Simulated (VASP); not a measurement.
NiS, 4 atoms in the cell. Symmetry: P6_3/mmc, No. 194, hexagonal system. Conventional cell: a = 3.425 Å, b = 3.425 Å, c = 5.340 Å, α = 90.00°, β = 90.00°, γ = 120.00°. Around Ni (site symmetry -3m) lie 6 S at 2.39 Å and 2 Ni at 2.67 Å. S (site symmetry -6m2) has 6 Ni at 2.39 Å as nearest neighbours. 

| Item | Value |
| --- | --- |
| Program | VASP 6.6.1 |
| Task | single point |
| Functional | PBE |
| Potentials or basis | VASP PAW PBE potentials, release 64 (Ni, S) |
| Cutoff | 520 eV |
| k mesh | 6 × 6 × 4 |
| Occupations | gaussian, width 0.05 eV |
| Spin | collinear spin, ferromagnetic start |
| Starting moments | [1.0, 1.0, 0.0, 0.0] μB |
| Fixed moment | 1 μB |
| Hubbard terms | Ni d U = 4 eV |
| Further INCAR settings | ALGO = Normal; EDIFF = 1e-07; NBANDS = 28 |

Potentials or basis: VASP PAW PBE potentials, release 64 (Ni, S).

Command:

```sh
$ cat potpaw_PBE.64/Ni/POTCAR potpaw_PBE.64/S/POTCAR > POTCAR
$ mpirun -np 1 vasp_std > vasp.out
```

Hardware: 1 thread of AMD EPYC 7R43 64-Core Processor (Zen 3), on a shared host.

**Question.** How long does it take, and how much memory?

**Answer.** Wall time 89 s on 1 thread of AMD EPYC 7R43 64-Core Processor (Zen 3), with other jobs on the host, peak memory 0.18 GiB. Counts: scf iterations 17, k points 21.
